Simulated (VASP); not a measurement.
# Al14SiO24 (a cell with a defect) in VASP: a series of runs

Al14SiO24 (a cell with a defect) is run at these levels: PBE; tasks: single point.

All numbers are computed with VASP 6.6.1; they aren't measurements. Logs are shortened: lines on timing, memory, paths and dates and some standing lists are left out, and cuts for length are marked.

### 1 The cell of the first run

The cell holds a defect, 39 atoms: a = 5.181 Å, b = 10.361 Å, c = 10.361 Å, α = 55.29°, β = 55.29°, γ = 55.29°.

### 2 Single point, PBE

Input file INCAR:

```
SYSTEM = Al14SiO24
PREC = Accurate
ENCUT = 520
EDIFF = 1E-6
ISMEAR = -1
SIGMA = 0.01
LREAL = Auto
LASPH = .TRUE.
NELM = 120
ALGO = Normal
ISIF = 2
LWAVE = .FALSE.
LCHARG = .FALSE.
GGA = PE
NELECT = 192.0
NBANDS = 120
GGA_COMPAT = .FALSE.
```

Input file KPOINTS:

```
regular mesh
0
G
  1 1 1
  0 0 0
```

Input file POSCAR:

```
Al14SiO24
1.0
    2.4039417600      1.3879164200      4.3742070900
   -4.8078835200      2.7758328500      8.7484141900
    0.0000000000     -5.5516656900      8.7484141900
Si Al O
1 14 24
Direct
    0.6557404532      0.3284956146      0.3394801277
    0.1479472566      0.0757855401      0.0722775911
    0.3549777727      0.1717316303      0.1742414719
    0.6443030563      0.3305535400      0.8161278176
    0.8432307856      0.4309558858      0.9269406691
    0.1480430925      0.0969972950      0.5583417590
    0.3558064091      0.1757515226      0.6724905915
    0.6519214034      0.8184904209      0.3257923845
    0.8504174124      0.9251666326      0.4274507349
    0.1170901946      0.5581588362      0.1049295767
    0.3412690368      0.6773803180      0.1751842946
    0.6515357690      0.8261004417      0.8211783564
    0.8636704061      0.9241452451      0.9216632105
    0.1856445188      0.5653089536      0.5667960953
    0.3547013489      0.6721737375      0.6835902557
    0.4456254077      0.0234169247      0.3769061647
    0.9381778091      0.1318145131      0.2764479084
    0.0451809508      0.3604418286      0.2234846058
    0.7499887917      0.2130956620      0.0346260267
    0.3076731120      0.2731658546      0.4589892264
    0.5570742443      0.4671204225      0.1314010774
    0.4480976131      0.0271362158      0.8755318611
    0.9448190165      0.1337928434      0.7665340692
    0.0548561668      0.3711832639      0.7265136012
    0.7525351494      0.2073134427      0.5307992568
    0.2492975606      0.2832099291      0.9629161287
    0.5249937507      0.4855795821      0.6366038122
    0.4324732015      0.5216111584      0.3716362150
    0.9483524163      0.6457504830      0.2584661310
    0.0577945136      0.8765285184      0.2257716824
    0.7476912714      0.7143227759      0.0365362924
    0.2507077323      0.7858669077      0.4629676426
    0.5557992171      0.9786180329      0.1181117969
    0.4339075521      0.5231556339      0.8921673189
    0.9301194182      0.6307920868      0.7803850195
    0.0569746265      0.8718622750      0.7258661145
    0.7575461626      0.7143447912      0.5355518796
    0.2548098380      0.7951775606      0.9603988845
    0.5568897880      0.9706277684      0.6234531007
```

Potentials or basis: VASP PAW PBE potentials, release 64 (Si, Al, O).

On the command line:

```console
$ cat potpaw_PBE.64/Si/POTCAR potpaw_PBE.64/Al/POTCAR potpaw_PBE.64/O/POTCAR > POTCAR
$ mpirun -np 1 vasp_gam > vasp.out
```

OUTCAR:

```text
SYSTEM = Al14SiO24
   PREC = Accurate
   ENCUT = 520
   EDIFF = 1E-6
   ISMEAR = -1
   LREAL = Auto
   LASPH = .TRUE.
   NELM = 120
   ISIF = 2
   GGA = PE
   NELECT = 192.0

 ion  position               nearest neighbor table
   1  0.656  0.328  0.339-  20 1.71  28 1.77  18 1.78  25 1.83  17 1.94  21 1.97   7 2.70  11 2.84
                             3 2.85  10 3.25
   2  0.148  0.076  0.072-  19 1.84  22 1.87  30 1.88  33 1.97  26 2.00  17 2.01   3 2.64   5 2.84
                             9 2.85  13 2.87   3 3.25  11 3.27   7 3.27
   3  0.355  0.172  0.174-  18 1.81  19 1.84  16 1.90  33 1.92  17 1.97  26 2.05   2 2.64   8 2.83
                             1 2.85   4 2.87   6 3.19  10 3.19   2 3.25
   4  0.644  0.331  0.816-  27 1.79  26 1.87  23 1.87  24 1.97  34 2.03  19 2.10   5 2.72  15 2.73
                             7 2.85   3 2.87   5 3.26  13 3.31
   5  0.843  0.431  0.927-  26 1.87  35 1.87  21 1.88  34 1.93  24 2.00  19 2.08   4 2.72   2 2.84
                            14 2.89  10 2.92  12 3.23   4 3.26
   6  0.148  0.097  0.558-  25 1.79  16 1.87  20 1.92  23 1.95  39 2.03  36 2.09   7 2.60   9 2.83
                            13 2.93   3 3.19   7 3.27
   7  0.356  0.176  0.672-  25 1.81  24 1.88  22 1.91  20 1.94  23 1.97  39 1.99   6 2.60   1 2.70
                            12 2.80   4 2.85  14 3.21   6 3.27   2 3.27
   8  0.652  0.818  0.326-  29 1.77  32 1.83  33 1.96  16 2.00  30 2.03  37 2.05   9 2.69  11 2.76
                             3 2.83  15 2.86   9 3.27  13 3.29
   9  0.850  0.925  0.427-  32 1.84  39 1.85  17 1.93  30 1.95  16 1.98  37 2.01   8 2.69   6 2.83
[... 23 lines left out ...]
  26  0.249  0.283  0.963-   5 1.87   4 1.87   2 2.00   3 2.05
  27  0.525  0.486  0.637-   4 1.79  15 1.84  14 1.85
  28  0.432  0.522  0.372-   1 1.77  14 1.84  11 1.86
  29  0.948  0.646  0.258-   8 1.77  10 1.81  11 1.85
  30  0.058  0.877  0.226-   2 1.88  11 1.90   9 1.95   8 2.03
  31  0.748  0.714  0.037-  11 1.87  10 1.87  13 2.06  12 2.06
  32  0.251  0.786  0.463-   8 1.83   9 1.84  14 2.04  15 2.13
  33  0.556  0.979  0.118-  13 1.90   3 1.92   8 1.96   2 1.97
  34  0.434  0.523  0.892-   5 1.93  15 1.93  10 1.95   4 2.03
  35  0.930  0.631  0.780-  12 1.82   5 1.87  15 2.02  14 2.11
  36  0.057  0.872  0.726-  15 1.87  13 1.93  12 1.96   6 2.09
  37  0.758  0.714  0.536-  15 1.88  14 1.94   9 2.01   8 2.05
  38  0.255  0.795  0.960-  12 1.80  13 1.81  11 2.02  10 2.32
  39  0.557  0.971  0.623-   9 1.85  12 1.87   7 1.99   6 2.03

  LATTYP: Found a base centered monoclinic cell.
 ALAT       =    14.1357249055
 B/A-ratio  =     0.6802457681
 C/A-ratio  =     0.3664920511
 COS(beta)  =    -0.1016821385

  Lattice vectors:

 A1 = (   7.2118252800,  -1.3879164300,  -4.3742071000)
 A2 = (   2.4039417600,   6.9395821100,  -4.3742071000)
 A3 = (   2.4039417600,   1.3879164200,   4.3742070900)

Analysis of symmetry for initial positions (statically):
=====================================================================
 Subroutine PRICEL returns:
 Original cell was already a primitive cell.

 Routine SETGRP: Setting up the symmetry group for a
 base centered monoclinic supercell.

 Subroutine GETGRP returns: Found  1 space group operations
 (whereof  1 operations were pure point group operations)
 out of a pool of  4 trial point group operations.

The static configuration has the point symmetry C_1 .

Analysis of symmetry for dynamics (positions and initial velocities):
=====================================================================
 Subroutine PRICEL returns:
 Original cell was already a primitive cell.

 Routine SETGRP: Setting up the symmetry group for a
 base centered monoclinic supercell.

 Subroutine GETGRP returns: Found  1 space group operations
 (whereof  1 operations were pure point group operations)
 out of a pool of  4 trial point group operations.

The dynamic configuration has the point symmetry C_1 .

 Subroutine INISYM returns: Found  1 space group operations
 (whereof  1 operations are pure point group operations),
 and found     1 'primitive' translations

----------------------------------------------------------------------------------------

                                     Primitive cell

  volume of cell :     350.2659

  direct lattice vectors                    reciprocal lattice vectors
     2.403941760  1.387916420  4.374207090     0.207991728  0.120084080  0.076204287
    -4.807883520  2.775832850  8.748414190    -0.103995864  0.060042040  0.038102144
     0.000000000 -5.551665690  8.748414190    -0.000000000 -0.120084080  0.038102144

  length of vectors
     5.180630815 10.361261641 10.361261640     0.251967932  0.125983966  0.125983966

  position of ions in fractional coordinates (direct lattice)
     0.655740453  0.328495615  0.339480128
     0.147947257  0.075785540  0.072277591
     0.354977773  0.171731630  0.174241472
     0.644303056  0.330553540  0.816127818
[... 54 lines left out ...]
   NGXF,Y,Z  is equivalent  to a cutoff of  25.67, 25.67, 25.67 a.u.
 SYSTEM =  Al14SiO24
   PREC   = accura    normal or accurate (medium, high low for compatibility)
   ISTART =      0    job   : 0-new  1-cont  2-samecut
   ICHARG =      2    charge: 1-file 2-atom 10-const
   ISPIN  =      1    spin polarized calculation?
   LNONCOLLINEAR =      F non collinear calculations
   LSORBIT =      F    spin-orbit coupling
   LASPH  =      T    aspherical Exc in radial PAW
   ENCUT  =  520.0 eV  38.22 Ry    6.18 a.u.   9.63 19.27 19.27*2*pi/ulx,y,z
   NELM   =    120;   NELMIN=  2; NELMDL= -5     # of ELM steps
   EDIFF  = 0.1E-05   stopping-criterion for ELM
   LREAL  =      T    real-space projection
   EDIFFG = 0.1E-04   stopping-criterion for IOM
   NSW    =      0    number of steps for IOM
   IBRION =     -1    ionic relax: 0-MD 1-quasi-New 2-CG
   NFREE  =      0    steps in history (QN), initial steepest desc. (CG)
   ISIF   =      2    stress and relaxation
   ISYM   =      2    0-nonsym 1-usesym 2-fastsym
   POTIM  = 0.5000    time-step for ionic-motion
   TEBEG  =    0.0;   TEEND  =   0.0 temperature during run
   PSTRESS=    0.0 pullay stress
   NELECT =     192.0000    total number of electrons
   NUPDOWN=      -1.0000    fix difference up-down
   EMIN   =  10.00;   EMAX   =-10.00  energy-range for DOS
   EFERMI =   0.00;   METHOD = LEGACY
   ISMEAR =    -1;   SIGMA  =   0.01  broadening in eV -4-tet -1-fermi 0-gaus
   EFERMI_NEDOS =   21; number of points for ismear=-14 and -15
   IALGO  =     38    algorithm
   IMIX   =      4    mixing-type and parameters
     AMIX     =   0.40;   BMIX     =  1.00
     AMIX_MAG =   1.60;   BMIX_MAG =  1.00
  volume/ion in A,a.u.               =       8.98        60.61
  Fermi-wavevector in a.u.,A,eV,Ry     =   1.339808  2.531870 24.423628  1.795086
  Thomas-Fermi vector in A             =   2.468171
   LORBIT       =      0    0 simple, 1 ext, 2 COOP (PROOUT), +10 PAW based schemes
   GGA     = PE    functional components
   LHFCALC =     F    Hartree Fock is set to
   AEXX    =    0.0000 exact exchange contribution
   IVDW    =     0    specifies the selected vdW correction
   LEPSILON=     F    determine dielectric tensor
   LRPA    =     F    only Hartree local field effects (RPA)
 non-spin polarized calculation
  energy-cutoff  :      520.00
  volume of cell :      350.27
 maximum number of plane-waves:      4692
 NGX is ok and might be reduce to    40
   NGX = 19   NGY = 39   NGZ = 39

 number of electron     192.0000001 magnetization

 Free energy of the ion-electron system (eV)
  ---------------------------------------------------
  ext. energy  EPLUGINS =         0.00000000
  ---------------------------------------------------
  free energy    TOTEN  =      -273.08763665 eV

  energy without entropy =     -273.08763665  energy(sigma->0) =     -273.08763665

 E-fermi :   6.3435     XC(G=0): -11.4207

 val. band max:        6.0590066446   @ k =   0.0000   0.0000   0.0000
 cond. band min:      11.1147942591   @ k =   0.0000   0.0000   0.0000
 fundamental gap:      5.0557876144
 Fermi energy:         6.3435474377

 k-point     1 :       0.0000    0.0000    0.0000
  band No.  band energies     occupation
      1     -13.7972      2.00000
      2     -12.8421      2.00000
      3     -12.7122      2.00000
      4     -12.6605      2.00000
      5     -12.5392      2.00000
      6     -12.4450      2.00000
[... 100 lines left out ...]
    107      14.8756      0.00000
    108      14.9984      0.00000
 [bands above 108 left out]

------------------------ aborting loop because EDIFF is reached ----------------------------------------

  FORCE on cell =-STRESS in cart. coord.  units (eV):
  Direction    XX          YY          ZZ          XY          YZ          ZX
  --------------------------------------------------------------------------------------
  -------------------------------------------------------------------------------------
  Total       18.8356997     22.5198464     25.5925345     -5.0622498      1.2004894     -1.8590854
  in kB       86.1577801    103.0097108    117.0647228    -23.1556148      5.4912483     -8.5037815
  external PRESSURE =     102.0774046 kB  Pullay stress =       0.0000000 kB

 VOLUME and BASIS-vectors are now :
 -----------------------------------------------------------------------------
  energy-cutoff  :      520.00
  volume of cell :      350.27
      direct lattice vectors                 reciprocal lattice vectors
     2.403941760  1.387916420  4.374207090     0.207991728  0.120084080  0.076204287
    -4.807883520  2.775832850  8.748414190    -0.103995864  0.060042040  0.038102144
     0.000000000 -5.551665690  8.748414190    -0.000000000 -0.120084080  0.038102144

 POSITION                                       TOTAL-FORCE (eV/Angst)
 -----------------------------------------------------------------------------------
     -0.00301     -0.06272      8.71207        -0.018106      0.030922      0.006787
     -0.00871      0.01445      1.94247        -0.001669     -0.001877     -0.011325
      0.02768      0.00205      4.57946        -0.005507      0.001909      0.019793
     -0.04040     -2.71907     12.84996         0.022000     -0.002008     -0.003427
     -0.04491     -2.77947     15.56791         0.003253      0.001652      0.008490
     -0.11046     -2.62501      6.38075        -0.026351      0.003569     -0.008673
[... 31 lines left out ...]
     -3.21057     -2.77088     16.47310        -0.016712     -0.002032     -0.016053
     -3.32793      0.00601     16.38163        -0.001904     -0.004236      0.000094
 -----------------------------------------------------------------------------------
    total drift:                                0.021554      0.013504     -0.004710

  FREE ENERGIE OF THE ION-ELECTRON SYSTEM (eV)
  ---------------------------------------------------
  free  energy   TOTEN  =      -273.0876366506 eV

  energy  without entropy=     -273.0876366506  energy(sigma->0) =     -273.08763665
```

It took 2.1 min on 1 thread of AMD EPYC 7R13 (Zen 3), shared host; peak memory 0.49 GiB.

What came out:

```
Free energy   : -273.0876 eV
Largest force : 0.048 eV/Å
```

Forces in eV/Å, atoms in the order of the input:
```
Si  -0.018  0.031  0.007
Al  -0.002 -0.002 -0.011
Al  -0.006  0.002  0.020
Al   0.022 -0.002 -0.003
Al   0.003  0.002  0.008
Al  -0.026  0.004 -0.009
Al  -0.005 -0.015  0.015
Al  -0.001 -0.022 -0.010
Al   0.005 -0.003  0.010
Al   0.008 -0.014 -0.010
Al   0.000 -0.003  0.016
Al  -0.003  0.006 -0.013
Al   0.002  0.002  0.014
Al   0.011  0.021 -0.008
Al   0.005  0.016  0.014
O   -0.003  0.003 -0.007
O    0.010  0.000 -0.008
O    0.023  0.026 -0.004
O   -0.001 -0.003  0.002
O    0.004 -0.027 -0.040
O    0.010  0.019 -0.004
O   -0.003 -0.001  0.004
O    0.011 -0.014 -0.006
O    0.002 -0.008  0.009
O    0.034 -0.021  0.015
O   -0.002 -0.008 -0.001
O   -0.018  0.006 -0.024
O   -0.026 -0.003  0.006
O   -0.014  0.007 -0.003
O    0.000  0.006 -0.001
O    0.010  0.009  0.008
O    0.000  0.013  0.009
O    0.003 -0.001  0.001
O   -0.005 -0.010  0.008
O    0.004 -0.001 -0.004
O   -0.011  0.002  0.017
O   -0.004 -0.009  0.000
O   -0.017 -0.002 -0.016
O   -0.002 -0.004  0.000
```

Caveat: the k points lie up to 1.22 Å⁻¹ apart, too coarse for converged energies, forces and pressures; the cell carries a net charge on a neutralising background, which shifts energy and pressure; the cell is charged against a uniform background, so pressure and absolute levels hang on convention.

### 3 Single point, PBE

Input file INCAR:

```
PREC     = Accurate       # precision mode
ENCUT    = 520            # plane-wave cutoff, eV
EDIFF    = 1E-6           # SCF threshold, eV
ISMEAR   = -1             # smearing method
SIGMA    = 0.01           # smearing width, eV
LREAL    = Auto         
LASPH    = True           # aspherical terms in the spheres
NELM     = 120            # most SCF steps
ALGO     = Normal         # electronic algorithm
ISIF     = 2              # what is computed and relaxed
LWAVE    = False          # write WAVECAR
LCHARG   = True           # write CHGCAR
GGA      = PE             # functional
LELF     = True           # ELF
LVHAR    = True         
NELECT   = 192.0        
NBANDS   = 120            # bands
GGA_COMPAT= False
```

Input file KPOINTS:

```
regular mesh
0
Gamma
  1 1 1
```

Input file POSCAR:

```
Al14SiO24
1.0
    2.4039417600      1.3879164200      4.3742070900
   -4.8078835200      2.7758328500      8.7484141900
    0.0000000000     -5.5516656900      8.7484141900
Si Al O
1 14 24
Direct
    0.8451490654      0.4103022246      0.4216703737
    0.1457278064      0.0661068189      0.0782583747
    0.3150348471      0.1828950797      0.1850147576
    0.6501379411      0.3222698107      0.8251898241
    0.8486842083      0.4238786595      0.9319206475
    0.1446808359      0.0771893965      0.5747529622
    0.3526709708      0.1914696792      0.6532588664
    0.6573422410      0.8227234299      0.3195106947
    0.8562186851      0.9335525612      0.4199323593
    0.1594554693      0.5745850203      0.0729033881
    0.3834889866      0.6447882116      0.1922747243
    0.6369259917      0.8280720309      0.8262468743
    0.8490422550      0.9285543163      0.9243399866
    0.1457605173      0.5753959969      0.5786824925
    0.3527460662      0.6773389416      0.6746376169
    0.4456942256      0.0231713320      0.3792602916
    0.9756327560      0.1132077804      0.2647457894
    0.0683416153      0.3780494204      0.2287401349
    0.7430851153      0.2141536762      0.0360555245
    0.1927360662      0.2908267393      0.4772934623
    0.5522436213      0.4912766540      0.1046155149
    0.4436591868      0.0237840317      0.8785438226
    0.9436914445      0.1262459095      0.7797493011
    0.0550530052      0.3727618166      0.7270082366
    0.7481466325      0.2188898069      0.5430147071
    0.2497666351      0.2868206419      0.9645539604
    0.5622641765      0.4733223118      0.6186482557
    0.4553624386      0.5261613229      0.3900606029
    0.9433899290      0.6183155437      0.2832876645
    0.0666782362      0.8574905806      0.2272588681
    0.7527942922      0.7131698360      0.0361490428
    0.2513680679      0.7867513607      0.4671738661
    0.5704558951      0.9693875302      0.1196500723
    0.4428252010      0.5239290979      0.8738838423
    0.9447361647      0.6316041289      0.7717739596
    0.0524904190      0.8741271674      0.7232944072
    0.7507045901      0.7149937819      0.5373091883
    0.2458775232      0.7893426801      0.9551795972
    0.5556740840      0.9832088306      0.6166832991
```

Potentials or basis: VASP PAW PBE potentials, release 64 (Si, Al, O).

On the command line:

```console
$ cat potpaw_PBE.64/Si/POTCAR potpaw_PBE.64/Al/POTCAR potpaw_PBE.64/O/POTCAR > POTCAR
$ mpirun -np 1 vasp_gam > vasp.out
```

It took 1.8 min on 1 thread of AMD EPYC 7R13 (Zen 3), shared host; peak memory 0.49 GiB.

The run converged. Its results:

| Property | Result |
| --- | --- |
| Free energy | -273.0877 eV |
| Largest force | 0.048 eV/Å |

Forces in eV/Å, atoms in the order of the input:
```
Si  -0.023  0.007 -0.006
Al  -0.007  0.009 -0.013
Al  -0.020 -0.002  0.012
Al   0.001 -0.005 -0.009
Al   0.015 -0.007  0.012
Al   0.014  0.004 -0.020
Al   0.008  0.015  0.005
Al  -0.009  0.000 -0.006
Al  -0.013 -0.006  0.010
Al   0.000 -0.007 -0.019
Al   0.014 -0.014  0.008
Al   0.002  0.001 -0.013
Al  -0.005  0.005  0.008
Al  -0.005 -0.003 -0.015
Al  -0.004  0.002  0.011
O    0.008 -0.006 -0.001
O    0.008 -0.009  0.006
O    0.011  0.026 -0.005
O    0.008 -0.002 -0.004
O    0.029 -0.012  0.037
O   -0.001  0.009  0.009
O   -0.003  0.005 -0.004
O   -0.002 -0.003  0.002
O   -0.003  0.002  0.004
O    0.001 -0.031 -0.006
O   -0.001  0.010 -0.007
O    0.002 -0.007  0.006
O   -0.028  0.014 -0.006
O   -0.012  0.001  0.004
O    0.008  0.002 -0.002
O   -0.007  0.002  0.000
O    0.001 -0.002  0.001
O    0.003  0.001 -0.003
O   -0.004  0.004  0.000
O   -0.003 -0.003  0.003
O    0.003  0.003 -0.004
O   -0.002  0.001  0.003
O    0.006  0.002  0.005
O    0.012 -0.006 -0.002
```

Levels at points of the mesh, in eV from the Fermi level:
```
           k point  band 94  band 95  band 96  band 97  band 98  band 99
(0.00, 0.00, 0.00)    -0.68    -0.36    -0.29     4.76     7.29     7.84
```

Caveat: the k points lie up to 1.22 Å⁻¹ apart, too coarse for converged energies, forces and pressures; the cell carries a net charge on a neutralising background, which shifts energy and pressure; the cell is charged against a uniform background, so pressure and absolute levels hang on convention.
